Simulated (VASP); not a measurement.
# AlRh (Pm-3m) in VASP: further runs

Aim: see how the results for AlRh move with the level of theory and the settings. Levels: r2SCAN, r2SCAN+U. Tasks: single point.

All numbers are computed with VASP 6.6.1; they aren't measurements. Logs are shortened: lines on timing, memory, paths and dates and some standing lists are left out, and cuts for length are marked.

## Step 1: The cell of the first run

It takes space group Pm-3m (No. 221, cubic). The conventional cell has a = 2.978 Å, b = 2.978 Å, c = 2.978 Å, α = 90.00°, β = 90.00°, γ = 90.00°. Al (site symmetry m-3m) has 8 Rh at 2.58 Å and 6 Al at 2.98 Å within 3.4 Å. Within 3.4 Å of Rh (site symmetry m-3m) lie 8 Al at 2.58 Å and 6 Rh at 2.98 Å.

## Step 2: Single point, r2SCAN

File POSCAR:

```
AlRh
1.0
    2.9777176960      0.0000000000      0.0000000000
    0.0000000000      2.9777176960      0.0000000000
    0.0000000000      0.0000000000      2.9777176960
Al Rh
1 1
Direct
    0.0000000000      0.0000000000      0.0000000000
    0.5000000000      0.5000000000      0.5000000000
```

File INCAR.step1:

```
PREC = Accurate
ENCUT = 520
ISMEAR = -1
SIGMA = 0.08
LREAL = F
LASPH = T
NELM = 80
NBANDS = 16
GGA = PE
ALGO = Normal
EDIFF = 1E-4
LWAVE = T
LCHARG = F
```

File INCAR.step2:

```
PREC = Accurate
ENCUT = 520
EDIFF = 1E-6
ISMEAR = -1
SIGMA = 0.08
LREAL = F
LASPH = T
NELM = 80
ALGO = Normal
ISIF = 2
LWAVE = F
LCHARG = T
METAGGA = R2SCAN
LMIXTAU = T
LELF = T
LVHAR = T
NBANDS = 16
ISTART = 1
```

File KPOINTS:

```
Automatic mesh
0
Gamma
  14 14 14
```

Potentials or basis: VASP PAW PBE potentials, release 64 (Al, Rh_pv).

The run is started by

```
$ cat potpaw_PBE.64/Al/POTCAR potpaw_PBE.64/Rh_pv/POTCAR > POTCAR
$ cp INCAR.step1 INCAR
$ mpirun -np 1 vasp_std > vasp.out
$ cp INCAR.step2 INCAR
$ mpirun -np 1 vasp_std > vasp.out
```

OUTCAR:

```text
PREC = Accurate
   ENCUT = 520
   EDIFF = 1E-6
   ISMEAR = -1
   LREAL = F
   LASPH = T
   NELM = 80
   ISIF = 2
   METAGGA = R2SCAN
   ISTART = 1

 ion  position               nearest neighbor table
   1  0.000  0.000  0.000-   2 2.58   2 2.58   2 2.58   2 2.58   2 2.58   2 2.58   2 2.58   2 2.58

   2  0.500  0.500  0.500-   1 2.58   1 2.58   1 2.58   1 2.58   1 2.58   1 2.58   1 2.58   1 2.58

  LATTYP: Found a simple cubic cell.
 ALAT       =     2.9777176960

  Lattice vectors:

 A1 = (   2.9777176960,   0.0000000000,   0.0000000000)
 A2 = (   0.0000000000,   2.9777176960,   0.0000000000)
 A3 = (   0.0000000000,   0.0000000000,   2.9777176960)

Analysis of symmetry for initial positions (statically):
=====================================================================
 Subroutine PRICEL returns:
 Original cell was already a primitive cell.

 Routine SETGRP: Setting up the symmetry group for a
 simple cubic supercell.

 Subroutine GETGRP returns: Found 48 space group operations
 (whereof 48 operations were pure point group operations)
 out of a pool of 48 trial point group operations.

The static configuration has the point symmetry O_h .

Analysis of symmetry for dynamics (positions and initial velocities):
=====================================================================
 Subroutine PRICEL returns:
 Original cell was already a primitive cell.

 Routine SETGRP: Setting up the symmetry group for a
 simple cubic supercell.

 Subroutine GETGRP returns: Found 48 space group operations
 (whereof 48 operations were pure point group operations)
 out of a pool of 48 trial point group operations.

The dynamic configuration has the point symmetry O_h .

 Subroutine INISYM returns: Found 48 space group operations
 (whereof 48 operations are pure point group operations),
 and found     1 'primitive' translations

----------------------------------------------------------------------------------------

                                     Primitive cell

  volume of cell :      26.4028

  direct lattice vectors                    reciprocal lattice vectors
     2.977717696  0.000000000  0.000000000     0.335827671  0.000000000  0.000000000
     0.000000000  2.977717696  0.000000000     0.000000000  0.335827671  0.000000000
     0.000000000  0.000000000  2.977717696     0.000000000  0.000000000  0.335827671

  length of vectors
     2.977717696  2.977717696  2.977717696     0.335827671  0.335827671  0.335827671

  position of ions in fractional coordinates (direct lattice)
     0.000000000  0.000000000  0.000000000
     0.500000000  0.500000000  0.500000000

  ion indices of the primitive-cell ions
   primitive index   ion index
                 1           1
                 2           2

----------------------------------------------------------------------------------------

 KPOINTS: Automatic mesh

Automatic generation of k-mesh.
 Grid dimensions read from file:
 generate k-points for:   14   14   14

 Generating k-lattice:

  Cartesian coordinates                     Fractional coordinates (reciprocal lattice)
     0.023987691  0.000000000  0.000000000     0.071428571  0.000000000  0.000000000
     0.000000000  0.023987691  0.000000000     0.000000000  0.071428571  0.000000000
     0.000000000  0.000000000  0.023987691     0.000000000  0.000000000  0.071428571

  Length of vectors
     0.023987691  0.023987691  0.023987691

  Shift w.r.t. Gamma in fractional coordinates (k-lattice)
     0.000000000  0.000000000  0.000000000

 Subroutine IBZKPT returns following result:
 ===========================================

 Found    120 irreducible k-points:

 Following reciprocal coordinates:
            Coordinates               Weight
  0.000000  0.000000  0.000000      1.000000
  0.071429  0.000000  0.000000      6.000000
  0.142857  0.000000  0.000000      6.000000
  0.214286  0.000000  0.000000      6.000000
  0.285714  0.000000  0.000000      6.000000
  0.357143  0.000000  0.000000      6.000000
[... 16 lines left out ...]
  0.285714  0.214286  0.000000     24.000000
  0.357143  0.214286  0.000000     24.000000
 [... further k-points ...]
   k-points           NKPTS =    120   k-points in BZ     NKDIM =    120   number of bands    NBANDS=     16
   number of dos      NEDOS =    301   number of ions     NIONS =      2
   total plane-waves  NPLWV =  13824
   dimension x,y,z NGX =    24 NGY =   24 NGZ =   24
   dimension x,y,z NGXF=    48 NGYF=   48 NGZF=   48
   ions per type =               1   1
   NGX,Y,Z   is equivalent  to a cutoff of  13.40, 13.40, 13.40 a.u.
   NGXF,Y,Z  is equivalent  to a cutoff of  26.80, 26.80, 26.80 a.u.
 SYSTEM =  unknown system
   PREC   = accura    normal or accurate (medium, high low for compatibility)
   ISTART =      1    job   : 0-new  1-cont  2-samecut
   ICHARG =      0    charge: 1-file 2-atom 10-const
   ISPIN  =      1    spin polarized calculation?
   LNONCOLLINEAR =      F non collinear calculations
   LSORBIT =      F    spin-orbit coupling
   LASPH  =      T    aspherical Exc in radial PAW
   ENCUT  =  520.0 eV  38.22 Ry    6.18 a.u.   5.54  5.54  5.54*2*pi/ulx,y,z
   NELM   =     80;   NELMIN=  2; NELMDL=  0     # of ELM steps
   EDIFF  = 0.1E-05   stopping-criterion for ELM
   LREAL  =      F    real-space projection
   EDIFFG = 0.1E-04   stopping-criterion for IOM
   NSW    =      0    number of steps for IOM
   IBRION =     -1    ionic relax: 0-MD 1-quasi-New 2-CG
   NFREE  =      0    steps in history (QN), initial steepest desc. (CG)
   ISIF   =      2    stress and relaxation
   ISYM   =      2    0-nonsym 1-usesym 2-fastsym
   POTIM  = 0.5000    time-step for ionic-motion
   TEBEG  =    0.0;   TEEND  =   0.0 temperature during run
   PSTRESS=    0.0 pullay stress
   NELECT =      18.0000    total number of electrons
   NUPDOWN=      -1.0000    fix difference up-down
   EMIN   =  10.00;   EMAX   =-10.00  energy-range for DOS
   EFERMI =   0.00;   METHOD = LEGACY
   ISMEAR =    -1;   SIGMA  =   0.08  broadening in eV -4-tet -1-fermi 0-gaus
   EFERMI_NEDOS =   21; number of points for ismear=-14 and -15
   IALGO  =     38    algorithm
   IMIX   =      4    mixing-type and parameters
     AMIX     =   0.40;   BMIX     =  1.00
     AMIX_MAG =   1.60;   BMIX_MAG =  1.00
  volume/ion in A,a.u.               =      13.20        89.09
  Fermi-wavevector in a.u.,A,eV,Ry     =   1.440839  2.722791 28.245929  2.076017
  Thomas-Fermi vector in A             =   2.559538
   LORBIT       =      0    0 simple, 1 ext, 2 COOP (PROOUT), +10 PAW based schemes
   METAGGA = R2SCAN    functional components
   LHFCALC =     F    Hartree Fock is set to
   AEXX    =    0.0000 exact exchange contribution
   IVDW    =     0    specifies the selected vdW correction
   LEPSILON=     F    determine dielectric tensor
   LRPA    =     F    only Hartree local field effects (RPA)
 non-spin polarized calculation
  energy-cutoff  :      520.00
  volume of cell :       26.40
 maximum number of plane-waves:       739
 NGX is ok and might be reduce to    24
   NGX = 11   NGY = 11   NGZ = 11

 number of electron      17.9999996 magnetization

 Free energy of the ion-electron system (eV)
  ---------------------------------------------------
  ext. energy  EPLUGINS =         0.00000000
  ---------------------------------------------------
  free energy    TOTEN  =       -33.22728419 eV

  energy without entropy =      -33.21790797  energy(sigma->0) =      -33.22259608

 E-fermi :  11.5993     XC(G=0): -13.6889

 val. band max:       11.5746621814   @ k =   0.5000   0.3571   0.0714
 cond. band min:      11.7203930372   @ k =   0.5000   0.2857   0.0000
 fundamental gap:      0.1457308558
 Fermi energy:        11.5993334993

 k-point     1 :       0.0000    0.0000    0.0000
  band No.  band energies     occupation
      1     -36.6584      2.00000
      2     -36.6584      2.00000
      3     -36.6584      2.00000
      4       0.1685      2.00000
      5       6.3895      2.00000
      6       6.3895      2.00000
[... 8 lines left out ...]
     15      26.7247      0.00000
     16      29.5342      0.00000

 k-point     2 :       0.0714    0.0000    0.0000
  band No.  band energies     occupation
      1     -36.6666      2.00000
      2     -36.6577      2.00000
      3     -36.6577      2.00000
      4       0.2711      2.00000
      5       6.4228      2.00000
      6       6.4235      2.00000
[... 8 lines left out ...]
     15      27.0411      0.00000
     16      29.5348      0.00000

 k-point     3 :       0.1429    0.0000    0.0000
  band No.  band energies     occupation
      1     -36.6896      2.00000
      2     -36.6558      2.00000
      3     -36.6558      2.00000
      4       0.5745      2.00000
      5       6.5010      2.00000
      6       6.5179      2.00000
[... 8 lines left out ...]
     15      28.0313      0.00000
     16      29.5367      0.00000

 k-point     4 :       0.2143    0.0000    0.0000
  band No.  band energies     occupation
      1     -36.7227      2.00000
      2     -36.6530      2.00000
      3     -36.6530      2.00000
      4       1.0660      2.00000
      5       6.5450      2.00000
      6       6.6609      2.00000
[... 8 lines left out ...]
     15      28.5720      0.00000
     16      28.5720      0.00000
[... 324 lines left out ...]
 k-point    22 :       0.2143    0.2143    0.0000
  band No.  band energies     occupation
      1     -36.7180      2.00000
      2     -36.7147      2.00000
      3     -36.6476      2.00000
      4       1.8930      2.00000
      5       6.6655      2.00000
      6       7.0182      2.00000
[... 8 lines left out ...]
     15      25.9868      0.00000
     16      27.9327      0.00000

 k-point    23 :       0.2857    0.2143    0.0000
  band No.  band energies     occupation
      1     -36.7524      2.00000
      2     -36.7126      2.00000
      3     -36.6444      2.00000
      4       2.4841      2.00000
      5       6.4983      2.00000
      6       7.2163      2.00000
[... 8 lines left out ...]
     15      26.8674      0.00000
     16      27.0191      0.00000

 k-point    24 :       0.3571    0.2143    0.0000
  band No.  band energies     occupation
      1     -36.7847      2.00000
      2     -36.7094      2.00000
      3     -36.6416      2.00000
      4       3.1769      2.00000
      5       6.0887      2.00000
      6       7.3924      2.00000
[... 8 lines left out ...]
     15      25.7532      0.00000
     16      27.7965      0.00000

 [... further k-points ...]

------------------------ aborting loop because EDIFF is reached ----------------------------------------

  FORCE on cell =-STRESS in cart. coord.  units (eV):
  Direction    XX          YY          ZZ          XY          YZ          ZX
  --------------------------------------------------------------------------------------
  -------------------------------------------------------------------------------------
  Total        0.0122081      0.0122081      0.0122081      0.0000000     -0.0000000     -0.0000000
  in kB        0.7408131      0.7408131      0.7408131      0.0000000     -0.0000000     -0.0000000
  external PRESSURE =       0.7408131 kB  Pullay stress =       0.0000000 kB

 VOLUME and BASIS-vectors are now :
 -----------------------------------------------------------------------------
  energy-cutoff  :      520.00
  volume of cell :       26.40
      direct lattice vectors                 reciprocal lattice vectors
     2.977717696  0.000000000  0.000000000     0.335827671  0.000000000  0.000000000
     0.000000000  2.977717696  0.000000000     0.000000000  0.335827671  0.000000000
     0.000000000  0.000000000  2.977717696     0.000000000  0.000000000  0.335827671

 POSITION                                       TOTAL-FORCE (eV/Angst)
 -----------------------------------------------------------------------------------
      0.00000      0.00000      0.00000         0.000000      0.000000      0.000000
      1.48886      1.48886      1.48886         0.000000      0.000000      0.000000
 -----------------------------------------------------------------------------------
    total drift:                                0.000000     -0.000000     -0.000000

  FREE ENERGIE OF THE ION-ELECTRON SYSTEM (eV)
  ---------------------------------------------------
  free  energy   TOTEN  =       -33.2272841909 eV

  energy  without entropy=      -33.2179079703  energy(sigma->0) =      -33.22259608
```

Run time: 3.6 min. Hardware: 1 thread of AMD EPYC 7R43 (Zen 3), shared host; peak memory 0.14 GiB.

Results:

- Free energy: -33.2273 eV
- Pressure: 0.1 GPa
- Band gap on the k mesh: zero (bands 9 and 10 overlap by 3.03 eV)

Levels at points of the mesh, in eV from the Fermi level:
```csv
k point,band 6,band 7,band 8,band 9,band 10,band 11,band 12,band 13
"(0.00, 0.00, 0.00)",-5.21,-1.87,-1.87,-1.87,5.40,5.40,5.40,9.93
"(0.50, 0.00, 0.00)",-4.45,-3.44,-3.44,-1.66,0.33,6.87,10.47,10.47
"(0.50, 0.50, 0.00)",-3.08,-3.08,-2.75,-2.75,-0.54,3.68,4.76,10.63
"(0.50, 0.50, 0.50)",-6.28,-0.46,-0.46,2.33,2.95,2.95,2.95,7.00
```

Caveat: the PAW data sets were made with another functional, which shifts forces and pressure a little.

## Step 3: Single point, r2SCAN+U

POSCAR is that of step 2.

File INCAR.step1:

```
ALGO = Normal
EDIFF = 1E-4
ENCUT = 520
GGA = PE
ISMEAR = -1
LASPH = T
LCHARG = F
LDAU = T
LDAUJ = 0 0
LDAUL = -1 2
LDAUTYPE = 2
LDAUU = 0 2
LMAXMIX = 4
LREAL = F
LWAVE = T
NBANDS = 16
NELM = 150
PREC = Accurate
SIGMA = 0.08
```

File INCAR.step2:

```
ALGO = Normal
EDIFF = 1E-6
ENCUT = 520
ISIF = 2
ISMEAR = -1
ISTART = 1
LASPH = T
LCHARG = F
LDAU = T
LDAUJ = 0 0
LDAUL = -1 2
LDAUPRINT = 1
LDAUTYPE = 2
LDAUU = 0 2
LMAXMIX = 4
LMIXTAU = T
LREAL = F
LWAVE = F
METAGGA = R2SCAN
NBANDS = 16
NELM = 150
PREC = Accurate
SIGMA = 0.08
```

File KPOINTS:

```
k-points
0
Gamma
  14 14 14
```

Potentials or basis: VASP PAW PBE potentials, release 64 (Al, Rh_pv).

The run is started by

```
$ cat potpaw_PBE.64/Al/POTCAR potpaw_PBE.64/Rh_pv/POTCAR > POTCAR
$ cp INCAR.step1 INCAR
$ mpirun -np 1 vasp_std > vasp.out
$ cp INCAR.step2 INCAR
$ mpirun -np 1 vasp_std > vasp.out
```

Wall time 3.6 min (1 thread of AMD EPYC 7R43 (Zen 3), shared host); peak memory 0.14 GiB.

The run converged. Its results:

* Free energy: -31.3626 eV
* Pressure: -2.5 GPa
* Band gap on the k mesh: zero (bands 9 and 10 overlap by 3.09 eV)

Levels at points of the mesh, in eV from the Fermi level:
```csv
k point,band 7,band 8,band 9,band 10,band 11,band 12
"(0.00, 0.00, 0.00)",-2.16,-2.16,-2.16,5.49,5.49,5.49
"(0.50, 0.00, 0.00)",-3.70,-3.70,-1.95,0.34,6.93,10.57
"(0.50, 0.50, 0.00)",-3.35,-2.65,-2.65,-0.56,3.77,4.62
"(0.50, 0.50, 0.50)",-0.48,-0.48,2.36,3.08,3.08,3.08
```

Eigenvalues of the final occupation matrices:
| site | spin | trace | eigenvalues |
| --- | --- | --- | --- |
| site 2 d | 1 | 3.74 | 0.67 0.67 0.80 0.80 0.80 |
| site 2 d | 2 | 3.74 | 0.67 0.67 0.80 0.80 0.80 |

Caveat: the PAW data sets were made with another functional, which shifts forces and pressure a little; U without spin polarisation on a metal has little footing; the U is typed as a test and isn't derived for this compound.
